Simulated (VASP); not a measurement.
# CaGaSnH (P3m1) in VASP: single point with PBEsol

Aim: the single point of CaGaSnH with PBEsol.

Program: VASP 6.6.1. These are calculated values, not measurements. Logs are shortened: lines on timing, memory, paths and dates and some standing lists are left out, and cuts for length are marked.

## 1. The cell of the first run

It takes space group P3m1 (No. 156, trigonal). The conventional cell has a = 4.385 Å, b = 4.385 Å, c = 4.968 Å, α = 90.00°, β = 90.00°, γ = 120.00°. Ca (site symmetry 3m) has 3 H at 2.54 Å and 3 Ga at 3.17 Å and 3 Sn at 3.37 Å within 3.4 Å. Ga (site symmetry 3m) has 1 H at 1.73 Å within 2.3 Å. Within 3.8 Å of Sn (site symmetry 3m) lie 3 Ga at 2.67 Å and 6 Ca at 3.37 to 3.74 Å and 6 H at 3.49 to 3.61 Å. Within 2.3 Å of H (site symmetry 3m) lie 1 Ga at 1.73 Å.

## 2. Single point, PBEsol

Input file INCAR:

```
SYSTEM = CaGaSnH
PREC     = Accurate       ! precision mode
ENCUT    = 500            ! plane-wave cutoff, eV
EDIFF    = 1E-6           ! SCF threshold, eV
ISMEAR   = 1              ! smearing method
SIGMA    = 0.0438         ! smearing width, eV
LREAL    = .False.        ! projectors in reciprocal space
LASPH    = .True.         ! aspherical terms in the spheres
NELM     = 120            ! most SCF steps
ALGO     = Normal         ! electronic algorithm
ISIF     = 2              ! what is computed and relaxed
LWAVE    = .False.        ! write WAVECAR
LCHARG   = .False.        ! write CHGCAR
GGA      = PS             ! functional
NBANDS   = 27             ! bands
GGA_COMPAT= .False.
```

Input file KPOINTS:

```
Automatic mesh
0
Gamma
  6 6 5
  0 0 0
```

Input file POSCAR:

```
CaGaSnH
1.0
    4.3852000000      0.0000000000      0.0000000000
   -2.1926000000      3.7976950000      0.0000000000
    0.0000000000      0.0000000000      4.9679000000
Ca Ga Sn H
1 1 1 1
Direct
    0.3333330000      0.6666670000      0.0000000000
    0.0000000000      0.0000000000      0.6164000000
    0.6666670000      0.3333330000      0.4465000000
    0.0000000000      0.0000000000      0.9640000000
```

Potentials or basis: VASP PAW PBE potentials, release 64 (Ca_sv, Ga_d, Sn_d, H).

Launch:

```
$ cat potpaw_PBE.64/Ca_sv/POTCAR potpaw_PBE.64/Ga_d/POTCAR potpaw_PBE.64/Sn_d/POTCAR potpaw_PBE.64/H/POTCAR > POTCAR
$ mpirun -np 1 vasp_std > vasp.out
```

OUTCAR:

```text
SYSTEM = CaGaSnH
   PREC = Accurate
   ENCUT = 500
   EDIFF = 1E-6
   ISMEAR = 1
   LREAL = .False.
   LASPH = .True.
   NELM = 120
   ISIF = 2
   GGA = PS

 ion  position               nearest neighbor table
   1  0.333  0.667  0.000-   3 3.37   3 3.37   3 3.37
   2  0.000  0.000  0.616-   4 1.73   3 2.67   3 2.67   3 2.67
   3  0.667  0.333  0.447-   2 2.67   2 2.67   2 2.67   1 3.37   1 3.37   1 3.37
   4  0.000  0.000  0.964-   2 1.73

  LATTYP: Found a hexagonal cell.
 ALAT       =     4.3852000000
 C/A-ratio  =     1.1328787741

  Lattice vectors:

 A1 = (   4.3852000000,   0.0000000000,   0.0000000000)
 A2 = (  -2.1926000000,   3.7976950000,   0.0000000000)
 A3 = (   0.0000000000,   0.0000000000,   4.9679000000)

Analysis of symmetry for initial positions (statically):
=====================================================================
 Subroutine PRICEL returns:
 Original cell was already a primitive cell.

 Routine SETGRP: Setting up the symmetry group for a
 hexagonal supercell.

 Subroutine GETGRP returns: Found  6 space group operations
 (whereof  6 operations were pure point group operations)
 out of a pool of 24 trial point group operations.

The static configuration has the point symmetry C_3v.

Analysis of symmetry for dynamics (positions and initial velocities):
=====================================================================
 Subroutine PRICEL returns:
 Original cell was already a primitive cell.

 Routine SETGRP: Setting up the symmetry group for a
 hexagonal supercell.

 Subroutine GETGRP returns: Found  6 space group operations
 (whereof  6 operations were pure point group operations)
 out of a pool of 24 trial point group operations.

The dynamic configuration has the point symmetry C_3v.

 Subroutine INISYM returns: Found  6 space group operations
 (whereof  6 operations are pure point group operations),
 and found     1 'primitive' translations

----------------------------------------------------------------------------------------

                                     Primitive cell

  volume of cell :      82.7337

  direct lattice vectors                    reciprocal lattice vectors
     4.385200000  0.000000000  0.000000000     0.228039770  0.131658809  0.000000000
    -2.192600000  3.797695000  0.000000000     0.000000000  0.263317618  0.000000000
     0.000000000  0.000000000  4.967900000     0.000000000  0.000000000  0.201292297

  length of vectors
     4.385200000  4.385200346  4.967900000     0.263317638  0.263317618  0.201292297

  position of ions in fractional coordinates (direct lattice)
     0.333333000  0.666667000  0.000000000
     0.000000000  0.000000000  0.616400000
     0.666667000  0.333333000  0.446500000
     0.000000000  0.000000000  0.964000000

  ion indices of the primitive-cell ions
   primitive index   ion index
                 1           1
                 2           2
                 3           3
                 4           4

----------------------------------------------------------------------------------------

 KPOINTS: Automatic mesh

Automatic generation of k-mesh.
 Grid dimensions read from file:
 generate k-points for:    6    6    5

 Generating k-lattice:

  Cartesian coordinates                     Fractional coordinates (reciprocal lattice)
     0.038006628  0.021943135  0.000000000     0.166666667  0.000000000  0.000000000
     0.000000000  0.043886270  0.000000000     0.000000000  0.166666667  0.000000000
     0.000000000  0.000000000  0.040258459     0.000000000  0.000000000  0.200000000

  Length of vectors
     0.043886273  0.043886270  0.040258459

  Shift w.r.t. Gamma in fractional coordinates (k-lattice)
     0.000000000  0.000000000  0.000000000

 Subroutine IBZKPT returns following result:
 ===========================================

 Found     27 irreducible k-points:

 Following reciprocal coordinates:
            Coordinates               Weight
  0.000000  0.000000  0.000000      1.000000
  0.166667  0.000000  0.000000      6.000000
  0.333333  0.000000  0.000000      6.000000
  0.500000  0.000000  0.000000      3.000000
  0.166667  0.166667  0.000000      6.000000
  0.333333  0.166667  0.000000     12.000000
[... 16 lines left out ...]
  0.500000  0.000000  0.400000      6.000000
  0.166667  0.166667  0.400000     12.000000
 [... further k-points ...]
   k-points           NKPTS =     27   k-points in BZ     NKDIM =     27   number of bands    NBANDS=     27
   number of dos      NEDOS =    301   number of ions     NIONS =      4
   total plane-waves  NPLWV =  36864
   dimension x,y,z NGX =    32 NGY =   32 NGZ =   36
   dimension x,y,z NGXF=    64 NGYF=   64 NGZF=   72
   ions per type =               1   1   1   1
   NGX,Y,Z   is equivalent  to a cutoff of  12.13, 12.13, 12.05 a.u.
   NGXF,Y,Z  is equivalent  to a cutoff of  24.26, 24.26, 24.09 a.u.
 SYSTEM =  CaGaSnH
   PREC   = accura    normal or accurate (medium, high low for compatibility)
   ISTART =      0    job   : 0-new  1-cont  2-samecut
   ICHARG =      2    charge: 1-file 2-atom 10-const
   ISPIN  =      1    spin polarized calculation?
   LNONCOLLINEAR =      F non collinear calculations
   LSORBIT =      F    spin-orbit coupling
   LASPH  =      T    aspherical Exc in radial PAW
   ENCUT  =  500.0 eV  36.75 Ry    6.06 a.u.   8.00  8.00  9.06*2*pi/ulx,y,z
   NELM   =    120;   NELMIN=  2; NELMDL= -5     # of ELM steps
   EDIFF  = 0.1E-05   stopping-criterion for ELM
   LREAL  =      F    real-space projection
   EDIFFG = 0.1E-04   stopping-criterion for IOM
   NSW    =      0    number of steps for IOM
   IBRION =     -1    ionic relax: 0-MD 1-quasi-New 2-CG
   NFREE  =      0    steps in history (QN), initial steepest desc. (CG)
   ISIF   =      2    stress and relaxation
   ISYM   =      2    0-nonsym 1-usesym 2-fastsym
   POTIM  = 0.5000    time-step for ionic-motion
   TEBEG  =    0.0;   TEEND  =   0.0 temperature during run
   PSTRESS=    0.0 pullay stress
   NELECT =      38.0000    total number of electrons
   NUPDOWN=      -1.0000    fix difference up-down
   EMIN   =  10.00;   EMAX   =-10.00  energy-range for DOS
   EFERMI =   0.00;   METHOD = LEGACY
   ISMEAR =     1;   SIGMA  =   0.04  broadening in eV -4-tet -1-fermi 0-gaus
   EFERMI_NEDOS =   21; number of points for ismear=-14 and -15
   IALGO  =     38    algorithm
   IMIX   =      4    mixing-type and parameters
     AMIX     =   0.40;   BMIX     =  1.00
     AMIX_MAG =   1.60;   BMIX_MAG =  1.00
  volume/ion in A,a.u.               =      20.68       139.58
  Fermi-wavevector in a.u.,A,eV,Ry     =   1.263112  2.386936 21.707447  1.595452
  Thomas-Fermi vector in A             =   2.396486
   LORBIT       =      0    0 simple, 1 ext, 2 COOP (PROOUT), +10 PAW based schemes
   GGA     = PS    functional components
   LHFCALC =     F    Hartree Fock is set to
   AEXX    =    0.0000 exact exchange contribution
   IVDW    =     0    specifies the selected vdW correction
   LEPSILON=     F    determine dielectric tensor
   LRPA    =     F    only Hartree local field effects (RPA)
 non-spin polarized calculation
 Methfessel and Paxton  Order N= 1 SIGMA  =   0.04
  energy-cutoff  :      500.00
  volume of cell :       82.73
 maximum number of plane-waves:      2124
   NGX = 15   NGY = 15   NGZ = 19

 number of electron      38.0000009 magnetization

 Free energy of the ion-electron system (eV)
  ---------------------------------------------------
  ext. energy  EPLUGINS =         0.00000000
  ---------------------------------------------------
  free energy    TOTEN  =       -14.66501963 eV

  energy without entropy =      -14.66507606  energy(sigma->0) =      -14.66503844

 E-fermi :   5.0390     XC(G=0):  -9.7559

 val. band max:        5.0021549769   @ k =   0.0000   0.0000   0.4000
 cond. band min:       5.3138594404   @ k =   0.3333   0.3333   0.0000
 fundamental gap:      0.3117044635
 Fermi energy:         5.0390172209

 k-point     1 :       0.0000    0.0000    0.0000
  band No.  band energies     occupation
      1     -36.6218      2.00000
      2     -17.7497      2.00000
      3     -17.6753      2.00000
      4     -17.6753      2.00000
      5     -16.0861      2.00000
      6     -16.0861      2.00000
[... 19 lines left out ...]
     26       8.6197      0.00000
     27       8.6197      0.00000

 k-point     2 :       0.1667    0.0000    0.0000
  band No.  band energies     occupation
      1     -36.6213      2.00000
      2     -17.7493      2.00000
      3     -17.6861      2.00000
      4     -17.6776      2.00000
      5     -16.0869      2.00000
      6     -16.0836      2.00000
[... 19 lines left out ...]
     26       9.3491      0.00000
     27       9.7480      0.00000

 k-point     3 :       0.3333    0.0000    0.0000
  band No.  band energies     occupation
      1     -36.6202      2.00000
      2     -17.7483      2.00000
      3     -17.7075      2.00000
      4     -17.6820      2.00000
      5     -16.0889      2.00000
      6     -16.0787      2.00000
[... 19 lines left out ...]
     26       9.9171      0.00000
     27      10.5477      0.00000

 k-point     4 :       0.5000    0.0000    0.0000
  band No.  band energies     occupation
      1     -36.6196      2.00000
      2     -17.7478      2.00000
      3     -17.7182      2.00000
      4     -17.6842      2.00000
      5     -16.0901      2.00000
      6     -16.0764      2.00000
[... 19 lines left out ...]
     26      10.2956      0.00000
     27      11.4298      0.00000
[... 516 lines left out ...]
      4     -17.6829      2.00000
      5     -16.0890      2.00000
      6     -16.0787      2.00000
[... 19 lines left out ...]
     26       9.5378      0.00000
     27       9.7035      0.00000

 k-point    23 :       0.5000    0.0000    0.4000
  band No.  band energies     occupation
      1     -36.6195      2.00000
      2     -17.7521      2.00000
      3     -17.7167      2.00000
      4     -17.6855      2.00000
      5     -16.0894      2.00000
      6     -16.0762      2.00000
[... 19 lines left out ...]
     26       9.5908      0.00000
     27      10.0459      0.00000

 k-point    24 :       0.1667    0.1667    0.4000
  band No.  band energies     occupation
      1     -36.6203      2.00000
      2     -17.7542      2.00000
      3     -17.6993      2.00000
      4     -17.6835      2.00000
      5     -16.0876      2.00000
      6     -16.0809      2.00000
[... 19 lines left out ...]
     26       9.4680      0.00000
     27       9.8100      0.00000

 [... further k-points ...]

------------------------ aborting loop because EDIFF is reached ----------------------------------------

  FORCE on cell =-STRESS in cart. coord.  units (eV):
  Direction    XX          YY          ZZ          XY          YZ          ZX
  --------------------------------------------------------------------------------------
  -------------------------------------------------------------------------------------
  Total       -1.1952670     -1.1952672     -1.1984276     -0.0000000     -0.0000000      0.0000000
  in kB      -23.1469178    -23.1469227    -23.2081244     -0.0000000     -0.0000000      0.0000000
  external PRESSURE =     -23.1673216 kB  Pullay stress =       0.0000000 kB

 VOLUME and BASIS-vectors are now :
 -----------------------------------------------------------------------------
  energy-cutoff  :      500.00
  volume of cell :       82.73
      direct lattice vectors                 reciprocal lattice vectors
     4.385200000  0.000000000  0.000000000     0.228039770  0.131658809  0.000000000
    -2.192600000  3.797695000  0.000000000     0.000000000  0.263317618  0.000000000
     0.000000000  0.000000000  4.967900000     0.000000000  0.000000000  0.201292297

 POSITION                                       TOTAL-FORCE (eV/Angst)
 -----------------------------------------------------------------------------------
     -0.00000      2.53180      0.00000        -0.000000      0.000000     -0.034063
      0.00000      0.00000      3.06221         0.000000     -0.000000     -0.031710
      2.19260      1.26590      2.21817         0.000000     -0.000000      0.090653
      0.00000      0.00000      4.78906         0.000000     -0.000000     -0.024880
 -----------------------------------------------------------------------------------
    total drift:                                0.000746     -0.000434      0.000834

  FREE ENERGIE OF THE ION-ELECTRON SYSTEM (eV)
  ---------------------------------------------------
  free  energy   TOTEN  =       -14.6650196286 eV

  energy  without entropy=      -14.6650760615  energy(sigma->0) =      -14.66503844
```

It used 64 s of CPU time on 1 thread of Intel Xeon 8481C (shared host).

Results:

```
Free energy            : -14.6650 eV
Pressure               : -2.3 GPa
Largest force          : 0.091 eV/Å
Band gap on the k mesh : 0.31 eV (least direct gap 1.01 eV)
```

Forces in eV/Å, atoms in the order of the input:
```
Ca   0.000  0.000 -0.034
Ga   0.000  0.000 -0.032
Sn   0.000  0.000  0.091
H    0.000  0.000 -0.025
```

Caveat: the PAW data sets were made with another functional, which shifts forces and pressure a little; spin-orbit coupling is left out, which moves the levels of the heavy elements. A k mesh can miss the band edges.
